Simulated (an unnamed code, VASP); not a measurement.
# TaC in two plane-wave programs, part 2 of 2

Wanted: the spread between two codes on one cell, functional and k mesh. The cell is taken from a series of runs on this material, whose earlier steps may have relaxed, scaled, displaced or heated it; both programs get it as it stands.

VASP 6.6.1 and the unnamed code.

So far: Set-up; VASP: zone-centre phonons, LDA.

### 3. The unnamed code: zone-centre phonons, LDA

Level of this step: the unnamed code beside VASP: Kohn-Sham DFT, plane waves, LDA (unnamed code).

The unnamed code runs on its PAW soft_1 files.

The same cell, functional (in two slightly different forms), mesh and smearing now go to the unnamed code, which takes its cutoff from its data sets.

Contents of input.yaml:

```yaml
crystal:
  lattice:
    - [0.0, 2.2951597533, 2.1800019549]
    - [2.2951597533, 0.0, 2.1800019549]
    - [2.2951597533, 2.2951597533, 0.0]
  atoms:
    - { symbol: C, position: [0.5, 0.5, 0.5] }
    - { symbol: Ta, position: [0.0, 0.0, 0.0] }
kpoints:
  mp_grid: { grid: [16, 16, 16] }
hamiltonian:
  xc: lda
  pseudopotentials: { kind: paw, paw: { folder: soft_1 }, xc_functional: pbe }
scf:
  occupations: { method: methfessel_paxton, width: 0.2 }
output:
  eigenvalues: true
phonons:
  method: dfpt
```

Run with:

```console
$ dft run input.yaml --threads 4 --pin off --max-ram 10240MiB --backend cpu --events-out ev --progress --plain --runs-dir out
```

Numbers of over 12 decimals in the logs are rounded to 6 here.

Output:

```text
zone centre: on kpoints.mp_grid the ground state, and the responses unless they are solved on pairs of k-points, stand on 621 of the mesh's 4096 k-points, reduced under 8 symmetry operations, with k and −k counted as one. Each operation leaves every solved displacement unchanged or reverses it
Engine: dft, x86_64-unknown-linux-gnu
Pseudopotentials: kind: paw
Pseudopotential: C, paw, valence charge 4, recommended cutoff 420 eV (normal), soft_1/C.paw
Pseudopotential: Ta, paw, valence charge 13, recommended cutoff 420 eV (normal), soft_1/Ta.paw
Functional definition: SPW92
  exchange = slater_x
  correlation = pw_c
Crystal: 2 atoms, lattice volume = 22.967 Å³
Basis set: ecut = 420 eV, 443 PW (Γ), exchange–correlation on 48×48×48 points (8 copies of the dense FFT grid, shifted against one another)
Bands: 13, of which v1, the nominal top of the filled ones, is band 9 counted from 1 (8 counted from 0)
Symmetry: 16 space group operations
k-points: 621 of 4096 (irreducible under 8 space group operations)
Non-local potential: C, projectors of the file, l = 0: 2, l = 1: 2, l = 2: 1
Non-local potential: Ta, projectors of the file, l = 0: 3, l = 1: 2, l = 2: 2, l = 3: 1
PAW form: soft (Blöchl's): semilocal exchange-correlation on the pseudo side does not see the compensation charge
PAW frozen core: C, regenerated for the run's functional, and the local potential with it (the file was generated under x = pbe(κ = 0.804, μ = 0.219515), c = pbe(β = 0.066725))
PAW frozen core: Ta, regenerated for the run's functional, and the local potential with it (the file was generated under x = pbe(κ = 0.804, μ = 0.219515), c = pbe(β = 0.066725))
PAW one-centre angular grid: C, 110 points (default); XC on 64 Gauss nodes
PAW one-centre angular grid: Ta, 590 points (default); XC on 64 Gauss nodes
Initial density: superposition of atomic densities (chi_scale 0.1, normalization cell, long waves kept (reshape's long-wave potential 0.00 eV rms))
Initial wavefunctions: pseudopotential atomic-orbital guess
Functional: x = slater, c = lda
SCF iter   1: F=—  HF=-9928.437661 eV  |F-HF|=—  |Δ(HF+E_count)|=         —  Δρ=1.02e-1  dr2=3.47e0  ethr=3.10e-3  ⟨swp⟩=5.0  Hψ=87379  notcnv=0
automatic band count: the SCF goes on with 17 bands, as 13 were too few: they end inside the smearing window of the response
preconditioner: auto → none  [metal: Δε(μ)=0.007 eV  Ē_g=14.698 eV  σ=0.200 eV  W_gap=0.03  n_scr=8 (ndim 8)  ℏωp=23.2 eV  f_vac=0.000  D(μ)=0.63/eV (n_scr^D=0)  sad-step TF]
SCF iter   2: F=—  HF=-9928.055709 eV  |F-HF|=—  |Δ(HF+E_count)|=   3.82e-1  S|Δr|=    0.00e0  Δρ=7.63e-2  dr2=1.95e0  ethr=3.10e-3  ⟨swp⟩=1.4  Hψ=15815  notcnv=0  defer=296
SCF iter   3: F=—  HF=-9927.583345 eV  |F-HF|=—  |Δ(HF+E_count)|=   4.72e-1  S|Δr|=    0.00e0  Δρ=1.66e-2  dr2=8.80e-2  ethr=3.10e-3  ⟨swp⟩=2.1  Hψ=14693  notcnv=0  defer=296
SCF iter   4: F=—  HF=-9927.561722 eV  |F-HF|=—  |Δ(HF+E_count)|=   2.16e-2  S|Δr|=    0.00e0  Δρ=8.74e-4  dr2=9.14e-5  ethr=5.18e-4  ⟨swp⟩=1.1  Hψ=15121  notcnv=0  defer=1565
SCF iter   5: F=—  HF=-9927.561768 eV  |F-HF|=—  |Δ(HF+E_count)|=   4.70e-5  S|Δr|=    0.00e0  Δρ=1.00e-4  dr2=1.39e-6  ethr=5.38e-7  ⟨swp⟩=2.1  Hψ=12015  notcnv=0  defer=1602
SCF iter   6: F=—  HF=-9927.561768 eV  |F-HF|=—  |Δ(HF+E_count)|=   3.03e-7  S|Δr|=    0.00e0  Δρ=1.86e-5  dr2=6.04e-8  ethr=8.17e-9  ⟨swp⟩=2.0  Hψ=13363  notcnv=0  defer=1694
SCF iter   7: F=—  HF=-9927.561768 eV  |F-HF|=—  |Δ(HF+E_count)|=   9.81e-9  S|Δr|=    0.00e0  Δρ=3.15e-6  dr2=1.99e-9  ethr=3.55e-10  ⟨swp⟩=2.0  Hψ=11218  notcnv=0  defer=1694
SCF iter   8: F=-9927.561768 eV  HF=-9927.561768 eV  |F-HF|=5.46e-12  |Δ(HF+E_count)|=  2.78e-10  S|Δr|=    0.00e0  Δρ=2.66e-7  dr2=9.48e-12  ethr=1.00e-12  ⟨swp⟩=10.1  Hψ=56610  notcnv=0
SCF 1 converged in 8 iterations: F = -9927.561768 eV  dr2 = 9.48e-12
  greatest PAW one-centre occupation: 0.999 electrons in one spin orbital (limit 2), on the Ta atom at site 1 (counted from 0), in its partial waves of l = 0
DFPT response loops at Γ: preconditioner auto → Kerker (q_TF=auto, 2.595 Å⁻¹) (partly filled bands, converged f_vac=0.000); β = 1.00, the filter's whole step (`scf.mixing.beta` (0.50) is not read by the response loops under this deck's `scf.mixing.preconditioner`; to damp them name `kerker` or `kerker_dos`, under which they read `scf.mixing.beta`, and type it under 1.00, their step now; both keys bind the ground state too); Broyden in place of MSR1
SCF converged after 8 iterations
Stability not checked: this state was not tested for a lower state beside it, because cold or Methfessel-Paxton smearing, or corrected tetrahedra, fill the levels in a way that the test cannot read (fill_not_monotonic; see scf.lower_state_search)
Free energy (F): -9927.561768 eV
Harris-Foulkes:  -9927.561768 eV  (|F-HF|=5.46e-12)
Internal energy: -9927.561002 eV  (E = F + TS)
E sigma→0 (E₀):  -9927.561577 eV
Entropy (-TS):   -0.000766 eV (-0.383 meV/atom)
Fermi energy:    18.769722 eV
Step filling:    the computed levels leave a gap of 0.0108 eV = 0.1 smearing widths at the electron count; against every level under it full and every level over it empty, smearing changes F+E_penalty+E_count by -0.254 meV and its σ→0 estimate by -0.063 meV
--- Per-component energies (eV) ---
  E_band       = -84.101397
  E_kinetic    = 477.813791
  E_local      = -578.292024  (includes V_loc(G=0)·N_el)
  E_nonlocal   = 18.354604
  E_hartree    = 203.007857
  E_xc         = -365.483017
  E_vxc        = -292.217696  (∫ρ·V_xc dr)
  E_paw        = -8149.899392  (= ΣΔE_a)
  E_vpaw       = -115.775863  (= ΣTr[D̂ρ^β])
  E_aug_tail   = 0.000119  (compensation charges beyond the density's cutoff)
  E_ewald      = -1533.384771
  E_core_change = 0.321830  (= ΣΔE_core)
  E_smearing   = -0.000766  (= −TS)
  E_closure    = -0.000000  (closes the sum)
  Σ components = -9927.561768   (vs F -9927.561768, Δ=0.00e0)
--- Band table (eV; the first three rows and the last of 621) ---
  k-point 0: bands = [... 5 lower, 17.2829, 17.2829, 17.8420, 18.2193, 18.2193, 18.4882, 19.0135, 19.4923, ... 4 higher]
  k-point 1: bands = [... 5 lower, 16.8378, 17.0265, 17.4000, 17.8449, 18.0695, 18.6683, 19.8554, 20.3174, ... 4 higher]
  k-point 2: bands = [... 5 lower, 15.8696, 16.2205, 16.5269, 18.0113, 18.2082, 19.0490, 21.1187, 21.6268, ... 4 higher]
  k-point 620: bands = [... 5 lower, 14.3594, 14.6629, 16.8159, 16.8159, 21.2352, 22.5633, 22.5633, 25.4127, ... 4 higher]
--- Phonons (Γ-DFPT): 4 representative perturbations + reference, on 621 of 4096 k-points (Σ response iterations 12) ---
  k mesh reduced under 8 symmetry operations, with k and −k counted as one. Each operation leaves every solved displacement unchanged or reverses it
  ASR residual: 1.734e-4 → 0.000e0 eV/Å²; symmetrization residual: 1.417e-6 eV/Å²
  ASR residual per site (eV/Å²): 1.73e-4 1.17e-4
  Γ frequencies (cm⁻¹): 0.00 0.00 0.00 434.88 434.88 611.00
  non-analytic LO–TO correction: not included (Born effective charges unavailable; polar crystals: no LO–TO splitting at Γ)
```

It took 29 s on 4 threads of Intel Xeon at 2.70GHz, shared host; peak memory 0.86 GiB.

The column dr2 measures how far the density is from self-consistency, as an energy; F and HF (Harris–Foulkes) agree once it is small.

### 4. Differences

Known differences besides the potentials themselves: the two LDA forms differ slightly; the data sets hold 17 valence electrons in the unnamed code (on its PAW soft_1 files) and 15 in VASP; the cutoff is 420 eV in the unnamed code and 600 eV in VASP; VASP's log shows a relativistic correction to its local exchange, the unnamed code's none. Total energies have different zeros and are not compared.

Both answers:

| quantity | unnamed code | VASP | difference |
| --- | --- | --- | --- |
| optical mode 1 to 2 (cm⁻¹) | 434.9 | 436.8 | -0.44 % |
| optical mode 3 (cm⁻¹) | 611.0 | 613.2 | -0.35 % |

Modes are paired by rising frequency, not by their patterns, so a pair may set unlike modes beside each other; they are those without the splitting of longitudinal modes.

### 5. Results

| Quantity | Value |
| --- | --- |
| r.m.s. difference of the optical zone-centre modes, each program's sorted by frequency (zone-centre phonons, LDA) | 2.0 cm⁻¹ |

The r.m.s. difference of the optical zone-centre modes, each program's sorted by frequency is 2.0 cm⁻¹ (zone-centre phonons, LDA). The data sets hold unlike numbers of valence electrons (17 in the unnamed code and 15 in VASP), so part of the differences may come from the potentials. Such differences can come from data sets, numerical settings and the points named under the comparisons, not from the functional's error against experiment.

[Lines on the potential files, build, host, timing and source positions are cut from VASP's logs without a mark.]

[Logs are printed without paths, hosts, clocks, repeated set-up lines and the standing remarks that a program may print on its own settings, such as how far it seeks lower states.]

[Hosts, paths, dates, database ids (printed as entryN), source tags and the programs' standing remarks are cut or masked in the printed files.]

[VASP runs that did not converge can be left out without a line of their own.]
